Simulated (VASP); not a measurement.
# Which magnetic order does MnSb take?

Aim: compare collinear orders of MnSb. The start is a cell from a database of measured crystal structures.

Method: PBE, spin-polarised from a ferromagnetic start; plane waves and PAW (Sb, Mn), in the first sound run; inputs show where later runs differ, in VASP 6.6.1.

The database entry behind the starting cell differs from later determinations by our own check (a about 0.5 % long), so it need not match the best structure at ambient conditions.

## (1) Set-up

It takes space group P6_3/mmc (No. 194, hexagonal). The conventional cell has a = 4.150 Å, b = 4.150 Å, c = 5.780 Å, α = 90.00°, β = 90.00°, γ = 120.00°. Nearest to Sb lie 6 Mn at 2.80 Å. Nearest to Mn lie 6 Sb at 2.80 Å and 2 Mn at 2.89 Å. Farther neighbours are not listed.

Structure file:

```cif
data_structure
_symmetry_space_group_name_H-M 'P6_3/mmc'
_symmetry_Int_Tables_number 194
_cell_length_a 4.1500
_cell_length_b 4.1500
_cell_length_c 5.7800
_cell_angle_alpha 90.000
_cell_angle_beta 90.000
_cell_angle_gamma 120.000
_cell_volume 86.21
loop_
_atom_site_label
_atom_site_type_symbol
_atom_site_symmetry_multiplicity
_atom_site_Wyckoff_symbol
_atom_site_fract_x
_atom_site_fract_y
_atom_site_fract_z
_atom_site_occupancy
Sb1 Sb 2 c 0.66667 0.33333 0.75000 1
Mn1 Mn 2 a 0.00000 0.00000 0.50000 1
```

## (2) Relax in the ferromagnetic state

All later runs share one geometry, relaxed here from a start with parallel moments; where they turned over, the text says so.

The input, INCAR:

```
SYSTEM = MnSb
PREC = Accurate
ENCUT = 350
EDIFF = 1E-05
NELM = 120
ISMEAR = 0
SIGMA = 0.05
LREAL = .FALSE.
ALGO = Normal
GGA = PE
NBANDS = 46
ISPIN = 2
MAGMOM = 0 0 0 0 4 4 4 4
LASPH = .TRUE.
LMAXMIX = 4
LORBIT = 11
LWAVE = .FALSE.
LCHARG = .FALSE.
IBRION = 2
NSW = 30
ISIF = 3
EDIFFG = -0.02
POTIM = 0.4
```

The input, POSCAR:

```
MnSb
1.0
    4.1500000000      0.0000000000      0.0000000000
   -2.0750000000      3.5940054257      0.0000000000
    0.0000000000      0.0000000000     11.5600000000
Sb Mn
4 4
Direct
    0.6666666667      0.3333333333      0.3750000000
    0.6666666667      0.3333333333      0.8750000000
    0.3333333333      0.6666666667      0.1250000000
    0.3333333333      0.6666666667      0.6250000000
    0.0000000000      0.0000000000      0.2500000000
    0.0000000000      0.0000000000      0.7500000000
    0.0000000000      0.0000000000      0.0000000000
    0.0000000000      0.0000000000      0.5000000000
```

The input, KPOINTS:

```
Automatic mesh
0
Gamma
5 5 2
0 0 0
```

PAW data sets: Sb and Mn (PBE family, release 64).

Launch:

```console
mpirun -np 1 vasp_std
```

The program printed:

```text
[banner, memory and clock lines left out]
running    1 mpi-ranks, on    1 nodes
 distrk:  each k-point on    1 cores,    1 groups
 distr:  one band on    1 cores,    1 groups

 POSCAR found type information on POSCAR SbMn
 POSCAR found :  2 types and       8 ions
 LDA part: xc-table for (Slater+PW92), standard interpolation
 POSCAR, INCAR and KPOINTS ok, starting setup
 FFT: planning ... GRIDC
 FFT: planning ... GRID_SOFT
 FFT: planning ... GRID
 WAVECAR not read
 entering main loop
       N       E                     dE             d eps       ncg     rms          rms(c)
DAV:   1     0.283343316159E+03    0.28334E+03   -0.13008E+04  1840   0.715E+02
DAV:   2    -0.347231163595E+02   -0.31807E+03   -0.29081E+03  1840   0.222E+02
DAV:   3    -0.555875206188E+02   -0.20864E+02   -0.19386E+02  2408   0.693E+01
DAV:   4    -0.564271983274E+02   -0.83968E+00   -0.83264E+00  2528   0.133E+01
DAV:   5    -0.564614250897E+02   -0.34227E-01   -0.34216E-01  2610   0.257E+00    0.194E+01
DAV:   6    -0.603297681067E+02   -0.38683E+01   -0.46296E+01  2748   0.798E+01    0.352E+01
DAV:   7    -0.521479889836E+02    0.81818E+01   -0.14915E+01  2486   0.523E+01    0.840E+00
DAV:   8    -0.525727966556E+02   -0.42481E+00   -0.18749E+00  2478   0.735E+00    0.403E+00
DAV:   9    -0.525972523856E+02   -0.24456E-01   -0.28201E-01  2572   0.445E+00    0.191E+00
DAV:  10    -0.526042807283E+02   -0.70283E-02   -0.34837E-02  2812   0.146E+00    0.149E+00
DAV:  11    -0.526055508564E+02   -0.12701E-02   -0.91336E-03  2538   0.889E-01    0.660E-01
DAV:  12    -0.526056559138E+02   -0.10506E-03   -0.62598E-03  2628   0.729E-01    0.205E-01
DAV:  13    -0.526059694937E+02   -0.31358E-03   -0.60381E-04  2596   0.207E-01    0.116E-01
DAV:  14    -0.526061843362E+02   -0.21484E-03   -0.40358E-04  2742   0.168E-01    0.481E-02
DAV:  15    -0.526062057063E+02   -0.21370E-04   -0.33347E-05  1994   0.420E-02    0.213E-02
DAV:  16    -0.526062084179E+02   -0.27115E-05   -0.26499E-06  1088   0.179E-02
   1 F= -.52606208E+02 E0= -.52605012E+02  d E =-.526062E+02  mag=    13.2089
 curvature:   0.00 expect dE= 0.000E+00 dE for cont linesearch  0.000E+00
 trial: gam= 0.00000 g(F)=  0.582E-47 g(S)=  0.226E+00 ort = 0.000E+00 (trialstep = 0.100E+01)
 search vector abs. value=  0.226E+00
 bond charge predicted
       N       E                     dE             d eps       ncg     rms          rms(c)
DAV:   1    -0.535603811150E+02   -0.95418E+00   -0.18000E+01  2096   0.431E+01    0.934E+00
DAV:   2    -0.534373553677E+02    0.12303E+00   -0.43624E+00  2530   0.297E+01    0.113E+01
DAV:   3    -0.527323353381E+02    0.70502E+00   -0.10814E+00  2512   0.165E+01    0.177E+00
DAV:   4    -0.527270301063E+02    0.53052E-02   -0.15170E-01  2410   0.167E+00    0.102E+00
DAV:   5    -0.527108747273E+02    0.16155E-01   -0.49156E-02  2800   0.233E+00    0.554E-01
DAV:   6    -0.527101504573E+02    0.72427E-03   -0.32680E-03  2478   0.668E-01    0.291E-01
DAV:   7    -0.527096419648E+02    0.50849E-03   -0.68184E-04  2384   0.163E-01    0.139E-01
DAV:   8    -0.527094299490E+02    0.21202E-03   -0.14858E-04  2864   0.152E-01    0.334E-02
DAV:   9    -0.527094382015E+02   -0.82525E-05   -0.25199E-05  1678   0.318E-02
   2 F= -.52709438E+02 E0= -.52707167E+02  d E =-.103230E+00  mag=    13.0572
[...]
3 F= -.52710927E+02 E0= -.52709229E+02  d E =-.104718E+00  mag=    13.0919
[...]
4 F= -.52710951E+02 E0= -.52709354E+02  d E =-.104742E+00  mag=    13.0972
[...]
5 F= -.52683523E+02 E0= -.52682673E+02  d E =-.773143E-01  mag=    13.1457
[...]
6 F= -.52710821E+02 E0= -.52709338E+02  d E =-.104613E+00  mag=    13.1024
[...]
7 F= -.52712159E+02 E0= -.52710553E+02  d E =-.133799E-02  mag=    13.1035
 trial-energy change:   -0.001338  1 .order   -0.001358   -0.001648   -0.001069
 step:   2.7663(harm=  2.7663)  dis= 0.00000  next Energy=   -52.713166 (dE=-0.234E-02)
 bond charge predicted
       N       E                     dE             d eps       ncg     rms          rms(c)
DAV:   1    -0.527151600124E+02   -0.30008E-02   -0.18197E-01  2134   0.202E+00    0.358E-01
DAV:   2    -0.527137389073E+02    0.14211E-02   -0.58884E-03  2802   0.784E-01    0.293E-01
DAV:   3    -0.527133484474E+02    0.39046E-03   -0.13325E-03  2614   0.519E-01    0.175E-01
DAV:   4    -0.527131701439E+02    0.17830E-03   -0.27525E-04  2350   0.905E-02    0.714E-02
DAV:   5    -0.527130949468E+02    0.75197E-04   -0.10266E-04  2630   0.108E-01    0.161E-02
DAV:   6    -0.527130945715E+02    0.37528E-06   -0.17479E-05  1324   0.440E-02
   8 F= -.52713095E+02 E0= -.52711188E+02  d E =-.227319E-02  mag=    13.1046
 curvature:  -1.35 expect dE=-0.701E-04 dE for cont linesearch -0.380E-07
 trial: gam=-0.01279 g(F)=  0.746E-48 g(S)=  0.521E-04 ort =-0.683E-05 (trialstep = 0.133E+01)
 search vector abs. value=  0.525E-04
 reached required accuracy - stopping structural energy minimisation
```

The job ended after 6.3 min (1 MPI rank of AMD EPYC 9R45, shared host; peak memory 0.27 GiB).

Lines that name or quote the potential files are left out of all logs, and their timing lines are given in words.

OUTCAR, selected parts (step 2):

```text
ion  position               nearest neighbor table
   1  0.667  0.333  0.375-   5 2.80   8 2.80   5 2.80   8 2.80   5 2.80   8 2.80   3 3.75   4 3.75
                             3 3.75   4 3.75   3 3.75   4 3.75
   2  0.667  0.333  0.875-   6 2.80   7 2.80   6 2.80   7 2.80   6 2.80   7 2.80   3 3.75   4 3.75
                             3 3.75   4 3.75   3 3.75   4 3.75
   3  0.333  0.667  0.125-   5 2.80   7 2.80   5 2.80   7 2.80   5 2.80   7 2.80   1 3.75   2 3.75
                             1 3.75   2 3.75   1 3.75   2 3.75
   4  0.333  0.667  0.625-   6 2.80   8 2.80   6 2.80   8 2.80   6 2.80   8 2.80   1 3.75   2 3.75
                             1 3.75   2 3.75   1 3.75   2 3.75
   5  0.000  0.000  0.250-   1 2.80   3 2.80   3 2.80   1 2.80   1 2.80   3 2.80   7 2.89   8 2.89

  LATTYP: Found a hexagonal cell.
 ALAT       =     4.1500000000
 C/A-ratio  =     2.7855421687

 Subroutine GETGRP returns: Found 24 space group operations
 (whereof 12 operations were pure point group operations)

The static configuration has the point symmetry D_3d.
 The point group associated with its full space group is D_6h.

 Found     10 irreducible k-points:

   k-points           NKPTS =     10   k-points in BZ     NKDIM =     10   number of bands    NBANDS=     46

   dimension x,y,z NGX =    28 NGY =   28 NGZ =   72
   dimension x,y,z NGXF=    56 NGYF=   56 NGZF=  144

   ENCUT  =  350.0 eV  25.72 Ry    5.07 a.u.   6.33  6.33 17.63*2*pi/ulx,y,z

   NELECT =      48.0000    total number of electrons

 k-points in reciprocal lattice and weights: Automatic mesh
   0.00000000  0.00000000  0.00000000       0.020
   0.20000000  0.00000000  0.00000000       0.120
   0.40000000  0.00000000  0.00000000       0.120
   0.20000000  0.20000000  0.00000000       0.120
   0.40000000  0.20000000  0.00000000       0.120
   0.00000000  0.00000000  0.50000000       0.020
   0.20000000  0.00000000  0.50000000       0.120
   0.40000000  0.00000000  0.50000000       0.120
   0.20000000  0.20000000  0.50000000       0.120
   0.40000000  0.20000000  0.50000000       0.120

 average (electrostatic) potential at core
       1 -85.3508       2 -85.3508       3 -85.3508       4 -85.3508       5 -42.5814
       6 -42.5814       7 -42.5814       8 -42.5814

 E-fermi :   7.3141

 spin component 1
 k-point     1 :       0.0000    0.0000    0.0000
  band No.  band energies     occupation
    ...
     23       5.5535      1.00000
     24       5.5535      1.00000
     25       6.9179      1.00000
     26       6.9179      1.00000
     27       7.0483      1.00000
     28       7.8260      0.00000
     29       7.8260      0.00000
     30       9.1776      0.00000
     31       9.1776      0.00000
     32       9.1776      0.00000
    ...

 k-point     2 :       0.2000    0.0000    0.0000
  band No.  band energies     occupation
    ...
     25       5.8478      1.00000
     26       6.7821      1.00000
     27       6.7882      1.00000
     28       6.7882      1.00000
     29       6.8912      1.00000
     30       8.0136      0.00000
     31       8.0136      0.00000
     32       8.2518      0.00000
     33       8.4373      0.00000
     34       8.4373      0.00000
    ...

 k-point     3 :       0.4000    0.0000    0.0000
  band No.  band energies     occupation
    ...
     26       5.4637      1.00000
     27       5.4637      1.00000
     28       5.5479      1.00000
     29       6.0077      1.00000
     30       6.8653      1.00000
     31       7.6163      0.00000
     32       7.6163      0.00000
     33       8.4371      0.00000
     34       8.5424      0.00000
     35       8.5424      0.00000
    ...

 k-point     4 :       0.2000    0.2000    0.0000
  band No.  band energies     occupation
    ...
     27       6.0250      1.00000
     28       6.0250      1.00000
     29       6.4693      1.00000
     30       6.4693      1.00000
     31       6.5536      1.00000
     32       8.4900      0.00000
     33       8.5172      0.00000
     34       8.6910      0.00000
     35       9.3868      0.00000
     36       9.3868      0.00000
    ...

 k-point     5 :       0.4000    0.2000    0.0000
  band No.  band energies     occupation
    ...
     28       5.5385      1.00000
     29       5.8058      1.00000
     30       6.1507      1.00000
     31       6.1507      1.00000
     32       7.2509      0.96300
     33       7.6376      0.00000
     34       8.5292      0.00000
     35      10.1610      0.00000
     36      10.2173      0.00000
     37      10.2173      0.00000
    ...

 k-point     6 :       0.0000    0.0000    0.5000
  band No.  band energies     occupation
    ...
     22       5.2299      1.00000
     23       5.2299      1.00000
     24       5.2299      1.00000
     25       6.7646      1.00000
     26       6.7646      1.00000
     27       8.3448      0.00000
     28       8.3448      0.00000
     29       8.3448      0.00000
     30       8.3448      0.00000
     31       8.7436      0.00000
    ...

  Total       -0.0588153     -0.0588153     -0.0622429      0.0000000      0.0000000      0.0000000
  in kB       -0.5736820     -0.5736820     -0.6071155      0.0000000      0.0000000      0.0000000
  external PRESSURE =      -0.5848265 kB  Pullay stress =       0.0000000 kB

  energy-cutoff  :      350.00
  volume of cell :      164.26
      direct lattice vectors                 reciprocal lattice vectors
     4.103616470  0.000000000  0.000000000     0.243687491  0.140693038 -0.000000000
    -2.051808235  3.553836110 -0.000000000     0.000000000  0.281386077  0.000000000
     0.000000000 -0.000000000 11.263288543     0.000000000  0.000000000  0.088784017

 POSITION                                       TOTAL-FORCE (eV/Angst)
 -----------------------------------------------------------------------------------
      2.05181      1.18461      4.22373        -0.000000      0.000000      0.000000
      2.05181      1.18461      9.85538         0.000000      0.000000      0.000000
     -0.00000      2.36922      1.40791        -0.000000     -0.000000      0.000000
     -0.00000      2.36922      7.03956        -0.000000     -0.000000      0.000000
      0.00000     -0.00000      2.81582        -0.000000     -0.000000     -0.000000
      0.00000     -0.00000      8.44747        -0.000000     -0.000000     -0.000000
      0.00000      0.00000      0.00000        -0.000000     -0.000000     -0.000000
      0.00000     -0.00000      5.63164        -0.000000     -0.000000     -0.000000
 -----------------------------------------------------------------------------------
    total drift:                                0.000000     -0.000000      0.000000

  FREE ENERGIE OF THE ION-ELECTRON SYSTEM (eV)
  ---------------------------------------------------
  free  energy   TOTEN  =       -52.7130945715 eV

  energy  without entropy=      -52.7092814420  energy(sigma->0) =      -52.71118801

 reached required accuracy - stopping structural energy minimisation

 total charge
# of ion       s       p       d       tot
------------------------------------------
    1        1.142   1.280   0.046   2.468
    2        1.142   1.280   0.046   2.468
    3        1.142   1.280   0.046   2.468
    4        1.142   1.280   0.046   2.468
    5        0.287   0.280   5.044   5.612
    6        0.287   0.280   5.044   5.612
    7        0.287   0.280   5.044   5.612
    8        0.287   0.280   5.044   5.612
--------------------------------------------------
tot          5.715   6.241  20.363  32.319

 magnetization (x)
# of ion       s       p       d       tot
------------------------------------------
    1        0.013  -0.140   0.007  -0.120
    2        0.013  -0.140   0.007  -0.120
    3        0.013  -0.140   0.007  -0.120
    4        0.013  -0.140   0.007  -0.120
    5        0.037   0.025   3.233   3.295
    6        0.037   0.025   3.233   3.295
    7        0.037   0.025   3.233   3.295
    8        0.037   0.025   3.233   3.295
--------------------------------------------------
tot          0.200  -0.459  12.960  12.701

[... 6 further parts left out ...]
```

CONTCAR:

```
MnSb
   1.00000000000000
     4.1036164698283368    0.0000000000000000    0.0000000000000000
    -2.0518082349141684    3.5538361102543199   -0.0000000000000000
     0.0000000000000000   -0.0000000000000000   11.2632885427018206
  Sb              Mn
     4     4
Direct
     0.6666666667000030    0.3333333332999970    0.3750000000000000
     0.6666666667000030    0.3333333332999970    0.8750000000000000
     0.3333333332999970    0.6666666667000030    0.1250000000000000
     0.3333333332999970    0.6666666667000030    0.6250000000000000
     0.0000000000000000    0.0000000000000000    0.2500000000000000
     0.0000000000000000    0.0000000000000000    0.7500000000000000
     0.0000000000000000    0.0000000000000000    0.0000000000000000
     0.0000000000000000    0.0000000000000000    0.5000000000000000
```

The magnetic state follows from one typed start and may not be the lowest. The k-mesh is coarse for a metal. The data set Mn keeps the semicore shell frozen, which is cheaper and a little less accurate. The run keeps the 24 symmetry operations of its start, so it cannot find a distortion of lower symmetry.

Step by step:

```
step  energy less that of the first step (eV)  largest force (eV/Å)  pressure (GPa)  volume (Å³)
   1                                   0.0000                0.0000           -3.63       172.42
   2                                  -0.1032                0.0000            0.49       162.84
   3                                  -0.1047                0.0000            0.06       163.74
   4                                  -0.1047                0.0000            0.17       163.91
   5                                  -0.0773                0.0000           -1.92       168.13
   6                                  -0.1046                0.0000           -0.08       164.15
   7                                  -0.1060                0.0000           -0.06       164.19
   8                                  -0.1069                0.0000           -0.06       164.26
```

```
     cell as run  before   after  change
           a (Å)   4.150   4.104  -1.1 %
           b (Å)   4.150   4.104  -1.1 %
           c (Å)  11.560  11.263  -2.6 %
volume (Å³/atom)   21.55   20.53  -4.7 %
```

Final coordinates:

```
Sb Mn
1.0
     4.10362    0.00000    0.00000
    -2.05181    3.55384    0.00000
     0.00000    0.00000   11.26329
Sb Mn
4 4
Direct
  0.66667 0.33333 0.37500
  0.66667 0.33333 0.87500
  0.33333 0.66667 0.12500
  0.33333 0.66667 0.62500
  0.00000 0.00000 0.25000
  0.00000 0.00000 0.75000
  0.00000 0.00000 0.00000
  0.00000 0.00000 0.50000
```

Numbers from this step:

```yaml
electronic_cycles: 64
electrons: 48
free_energy_toten: -52.7131 eV
energy_at_zero_smearing: -52.7112 eV
fermi_energy: 7.314 eV
moment_of_the_cell_from_the_last_line_of_the_log: 13.10 μB
labelled_metallic_from_the_levels_on_this_mesh: yes
```

Spin moment in the PAW sphere by atom:

```
atom  spin moment in the PAW sphere (μB)
 Sb1                               -0.12
 Sb2                               -0.12
 Sb3                               -0.12
 Sb4                               -0.12
 Mn5                                3.29
 Mn6                                3.29
 Mn7                                3.29
 Mn8                                3.29
```

The run ended after 8 ionic steps, 0.107 eV below its first step, once forces and stress met EDIFFG = -0.02.

[end of part 1 of 3]

[Lines on the potential files, build, host, timing and source positions are cut from VASP's logs without a mark.]

[Logs are printed without paths, hosts, clocks, repeated set-up lines and the standing remarks that a program may print on its own settings, such as how far it seeks lower states.]

[Hosts, paths, dates, database ids (printed as entryN), source tags and the programs' standing remarks are cut or masked in the printed files.]

[In band tables of VASP the shares of atoms and orbitals are scaled to a sum of 1 inside the atoms' spheres.]

[Runs that stopped without an error message from VASP are left out.]
